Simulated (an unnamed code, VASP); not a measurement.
# GaN in two plane-wave programs, part 2 of 2

Wanted: the spread between two codes on one cell, functional and k mesh. The cell is taken from a series of runs on this material, whose earlier steps may have relaxed, scaled, displaced or heated it; both programs get it as it stands.

VASP 6.6.1 and the unnamed code.

So far. Step 2 (VASP: single point, LDA): The run ends at a pressure of 0.90 GPa.

## (5) the unnamed code: single point, r2SCAN

Level of this step: the unnamed code beside VASP: Kohn-Sham DFT, plane waves, r2SCAN (unnamed code).

With cell and atoms fixed, the geometry can't cause a difference; cores, projectors, grids and the points listed under the comparison can.

The cell is taken from a series of runs on this material, whose earlier steps may have relaxed, scaled, displaced or heated it; both programs get it as it stands.

Input file input.yaml:

```yaml
crystal:
  lattice:
    - [0.0, 2.2277008339, 2.2277008339]
    - [2.2277008339, 0.0, 2.2277008339]
    - [2.2277008339, 2.2277008339, 0.0]
  atoms:
    - { symbol: Ga, position: [0.0, 0.0, 0.0] }
    - { symbol: "N", position: [0.25, 0.25, 0.25] }
kpoints:
  mp_grid: { grid: [10, 10, 10] }
hamiltonian:
  xc: r2scan
scf:
  occupations: { method: gaussian, width: 0.01 }
  n_extra_bands: 8
output:
  eigenvalues: true
  eigenstates:
    kpoints:
      - [0.0, 0.0, 0.0]
      - [0.0, 0.002836397, 0.002836397]
      - [0.002836397, 0.0, 0.002836397]
      - [0.002836397, 0.002836397, 0.0]
      - [0.002005635, 0.002005635, 0.004011271]
      - [-0.002005635, 0.002005635, 0.0]
      - [0.002005635, 0.004011271, 0.002005635]
      - [-0.002005635, 0.0, 0.002005635]
      - [0.004011271, 0.002005635, 0.002005635]
      - [0.0, -0.002005635, 0.002005635]
      - [0.003275189, 0.003275189, 0.003275189]
      - [0.0, 0.0, 0.003275189]
      - [0.0, 0.003275189, 0.0]
      - [0.003275189, 0.0, 0.0]
      - [0.0, -0.002836397, -0.002836397]
      - [-0.002836397, 0.0, -0.002836397]
      - [-0.002836397, -0.002836397, 0.0]
      - [-0.002005635, -0.002005635, -0.004011271]
      - [0.002005635, -0.002005635, 0.0]
      - [-0.002005635, -0.004011271, -0.002005635]
      - [0.002005635, 0.0, -0.002005635]
      - [-0.004011271, -0.002005635, -0.002005635]
      - [0.0, 0.002005635, -0.002005635]
      - [-0.003275189, -0.003275189, -0.003275189]
      - [0.0, 0.0, -0.003275189]
      - [0.0, -0.003275189, 0.0]
      - [-0.003275189, 0.0, 0.0]
      - [0.0, 0.010636488, 0.010636488]
      - [0.010636488, 0.0, 0.010636488]
      - [0.010636488, 0.010636488, 0.0]
      - [0.007521133, 0.007521133, 0.015042266]
      - [-0.007521133, 0.007521133, 0.0]
      - [0.007521133, 0.015042266, 0.007521133]
      - [-0.007521133, 0.0, 0.007521133]
      - [0.015042266, 0.007521133, 0.007521133]
      - [0.0, -0.007521133, 0.007521133]
      - [0.012281958, 0.012281958, 0.012281958]
      - [0.0, 0.0, 0.012281958]
      - [0.0, 0.012281958, 0.0]
      - [0.012281958, 0.0, 0.0]
      - [0.0, -0.010636488, -0.010636488]
      - [-0.010636488, 0.0, -0.010636488]
      - [-0.010636488, -0.010636488, 0.0]
      - [-0.007521133, -0.007521133, -0.015042266]
      - [0.007521133, -0.007521133, 0.0]
      - [-0.007521133, -0.015042266, -0.007521133]
      - [0.007521133, 0.0, -0.007521133]
      - [-0.015042266, -0.007521133, -0.007521133]
      - [0.0, 0.007521133, -0.007521133]
      - [-0.012281958, -0.012281958, -0.012281958]
      - [0.0, 0.0, -0.012281958]
      - [0.0, -0.012281958, 0.0]
      - [-0.012281958, 0.0, 0.0]
      - [0.0, 0.0, 0.0]
      - [0.0, 0.002836397, 0.002836397]
      - [0.002836397, 0.0, 0.002836397]
      - [0.002836397, 0.002836397, 0.0]
      - [0.002005635, 0.002005635, 0.004011271]
      - [-0.002005635, 0.002005635, 0.0]
      - [0.002005635, 0.004011271, 0.002005635]
      - [-0.002005635, 0.0, 0.002005635]
      - [0.004011271, 0.002005635, 0.002005635]
      - [0.0, -0.002005635, 0.002005635]
      - [0.003275189, 0.003275189, 0.003275189]
      - [0.0, 0.0, 0.003275189]
      - [0.0, 0.003275189, 0.0]
      - [0.003275189, 0.0, 0.0]
      - [0.0, -0.002836397, -0.002836397]
      - [-0.002836397, 0.0, -0.002836397]
      - [-0.002836397, -0.002836397, 0.0]
      - [-0.002005635, -0.002005635, -0.004011271]
      - [0.002005635, -0.002005635, 0.0]
      - [-0.002005635, -0.004011271, -0.002005635]
      - [0.002005635, 0.0, -0.002005635]
      - [-0.004011271, -0.002005635, -0.002005635]
      - [0.0, 0.002005635, -0.002005635]
      - [-0.003275189, -0.003275189, -0.003275189]
      - [0.0, 0.0, -0.003275189]
      - [0.0, -0.003275189, 0.0]
      - [-0.003275189, 0.0, 0.0]
      - [0.0, 0.010636488, 0.010636488]
      - [0.010636488, 0.0, 0.010636488]
      - [0.010636488, 0.010636488, 0.0]
      - [0.007521133, 0.007521133, 0.015042266]
      - [-0.007521133, 0.007521133, 0.0]
      - [0.007521133, 0.015042266, 0.007521133]
      - [-0.007521133, 0.0, 0.007521133]
      - [0.015042266, 0.007521133, 0.007521133]
      - [0.0, -0.007521133, 0.007521133]
      - [0.012281958, 0.012281958, 0.012281958]
      - [0.0, 0.0, 0.012281958]
      - [0.0, 0.012281958, 0.0]
      - [0.012281958, 0.0, 0.0]
      - [0.0, -0.010636488, -0.010636488]
      - [-0.010636488, 0.0, -0.010636488]
      - [-0.010636488, -0.010636488, 0.0]
      - [-0.007521133, -0.007521133, -0.015042266]
      - [0.007521133, -0.007521133, 0.0]
      - [-0.007521133, -0.015042266, -0.007521133]
      - [0.007521133, 0.0, -0.007521133]
      - [-0.015042266, -0.007521133, -0.007521133]
      - [0.0, 0.007521133, -0.007521133]
      - [-0.012281958, -0.012281958, -0.012281958]
      - [0.0, 0.0, -0.012281958]
      - [0.0, -0.012281958, 0.0]
      - [-0.012281958, 0.0, 0.0]
checkpoint:
  read: start.run
  write: ck
  compress: false
  write_wavefunctions: false
  write_every: 100000
```

Started as:

```bash
$ dft run input.yaml --threads 2 --pin off --max-ram 5120MiB --backend cpu --events-out ev --progress --plain --runs-dir out
```

Numbers of over 12 decimals in the logs are rounded to 6 here.

The log of the run:

```text
[...]
Crystal: 2 atoms, lattice volume = 22.111 Å³
Basis set: ecut = 500 eV, 537 PW (Γ), exchange–correlation on 96×96×96 points (64 copies of the dense FFT grid, shifted against one another)
Bands: 17, of which v1, the nominal top of the filled ones, is band 9 counted from 1 (8 counted from 0)
Symmetry: 24 space group operations
[...]
k-points: 47 of 1000 (time reversal used)
[...]
--- Band table (eV; the first three rows and the last of 47) ---
  k-point 0: bands = [... 5 lower, -3.6363, 9.9084, 9.9084, 9.9084, 12.2680, 21.1606, 21.1606, 21.1606, ... 4 higher]
  k-point 1: bands = [... 5 lower, -3.6377, 8.8227, 9.7942, 9.7942, 13.1006, 20.6605, 21.3373, 21.3373, ... 4 higher]
  k-point 2: bands = [... 5 lower, -3.6364, 6.9128, 9.5127, 9.5127, 14.2485, 19.8686, 21.6042, 21.6042, ... 4 higher]
  k-point 46: bands = [... 5 lower, -1.8184, 3.9530, 6.0694, 6.1207, 16.2994, 19.1726, 21.6386, 22.0568, ... 4 higher]
[key lines of the parts left out:]
SCF converged after 2 iterations
Free energy (F): -4176.361550 eV
Fermi energy:    11.088211 eV
```

It took 3.9 s on 2 threads of Arm Neoverse V1, shared host.

## (6) VASP: single point, r2SCAN

The same cell, functional, mesh and smearing now go to VASP, with its own data sets.

Input file INCAR:

```
SYSTEM = GaN
PREC = Accurate
ENCUT = 580
EDIFF = 1E-06
NELM = 120
ISMEAR = 0
SIGMA = 0.01
LREAL = .FALSE.
ALGO = Normal
METAGGA = R2SCAN
LASPH = .TRUE.
NBANDS = 15
LORBIT = 11
LWAVE = .FALSE.
LCHARG = .FALSE.
ISIF = 2
GGA_COMPAT = .FALSE.
EFERMI = MIDGAP
LMIXTAU = .TRUE.
```

Input file POSCAR:

```
GaN
1.0
    0.0000000000      2.2277008339      2.2277008339
    2.2277008339      0.0000000000      2.2277008339
    2.2277008339      2.2277008339      0.0000000000
Ga N
1 1
Direct
    0.0000000000      0.0000000000      0.0000000000
    0.2500000000      0.2500000000      0.2500000000
```

Input file KPOINTS:

```
Automatic mesh
0
Gamma
10 10 10
0 0 0
```

The projector-augmented-wave data sets are Ga_d and N (PBE family, release 64).

Started as:

```bash
$ mpirun -np 1 vasp_std
```

The log of the run:

```text
[banner, memory and clock lines left out]
running    1 mpi-ranks, on    1 nodes
[...]
[... a notice as in an earlier step ...]

 LDA part: xc-table for (None), standard interpolation
 POSCAR, INCAR and KPOINTS ok, starting setup
[...]
entering main loop
       N       E                     dE             d eps       ncg     rms          rms(c)
DAV:   1     0.763104851631E+02    0.76310E+02   -0.10265E+04  1585   0.239E+03
DAV:   2    -0.204212813508E+02   -0.96732E+02   -0.90023E+02  1585   0.365E+02
DAV:   3    -0.267565999356E+02   -0.63353E+01   -0.63065E+01  1648   0.815E+01
DAV:   4    -0.268341329911E+02   -0.77533E-01   -0.77521E-01  1762   0.968E+00
[...]
DAV:  17    -0.218805425998E+02    0.24944E-05   -0.81447E-06  1776   0.671E-02    0.137E-02
DAV:  18    -0.218805483513E+02   -0.57515E-05   -0.27247E-06  1543   0.239E-02    0.768E-03
DAV:  19    -0.218805492370E+02   -0.88568E-06   -0.19736E-06  1355   0.194E-02
   1 F= -.21880549E+02 E0= -.21880549E+02  d E =0.000000E+00
```

OUTCAR, selected parts (step 6):

```text
  Total        0.9953664      0.9953664      0.9953664      0.0000000      0.0000000      0.0000000
  in kB       72.1261820     72.1261820     72.1261820      0.0000000      0.0000000      0.0000000
  external PRESSURE =      72.1261820 kB  Pullay stress =       0.0000000 kB

 POSITION                                       TOTAL-FORCE (eV/Angst)
 -----------------------------------------------------------------------------------
      0.00000      0.00000      0.00000         0.000000     -0.000000      0.000000
      1.11385      1.11385      1.11385        -0.000000      0.000000     -0.000000
 -----------------------------------------------------------------------------------
    total drift:                               -0.000002     -0.000002     -0.000001

  FREE ENERGIE OF THE ION-ELECTRON SYSTEM (eV)
  ---------------------------------------------------
  free  energy   TOTEN  =       -21.8805492370 eV

  energy  without entropy=      -21.8805492370  energy(sigma->0) =      -21.88054924

[... 1 part as in an earlier step ...]

[... 2 further parts left out ...]
[key lines of the parts left out:]
E-fermi :   6.5737
```

The run ends at a pressure of 7.21 GPa.

## (7) Differences

What differs besides the data sets and the points named for the pairs above, as far as they apply: VASP keeps PBE cores, the unnamed code makes them for the functional; the cutoff is 500 eV in the unnamed code and 580 eV in VASP. Total energies have different zeros and are not compared.

Both answers:

```
              quantity  unnamed  VASP  difference
gap on the k mesh (eV)   2.360  2.350      +0.010
```

A gap on the mesh is an upper bound, since the band edges may lie between its points.

## (8) Summary of results

```
difference in gap on the k mesh (single point, LDA)    : -0.020 eV
difference in gap on the k mesh (single point, r2SCAN) : 0.0099 eV
```

In words: The difference in gap on the k mesh is -0.020 eV (single point, LDA), within the 0.08 eV picked in this series as the mark of a large difference. 2 further pairs of this series are not shown here. Such differences can come from data sets, numerical settings and the points named under the comparisons, not from the functional's error against experiment.

[Lines on the potential files, build, host, timing and source positions are cut from VASP's logs without a mark.]

[Logs are printed without paths, hosts, clocks, repeated set-up lines and the standing remarks that a program may print on its own settings, such as how far it seeks lower states.]

[Hosts, paths, dates, database ids (printed as entryN), source tags and the programs' standing remarks are cut or masked in the printed files.]

[VASP runs that did not converge can be left out without a line of their own.]
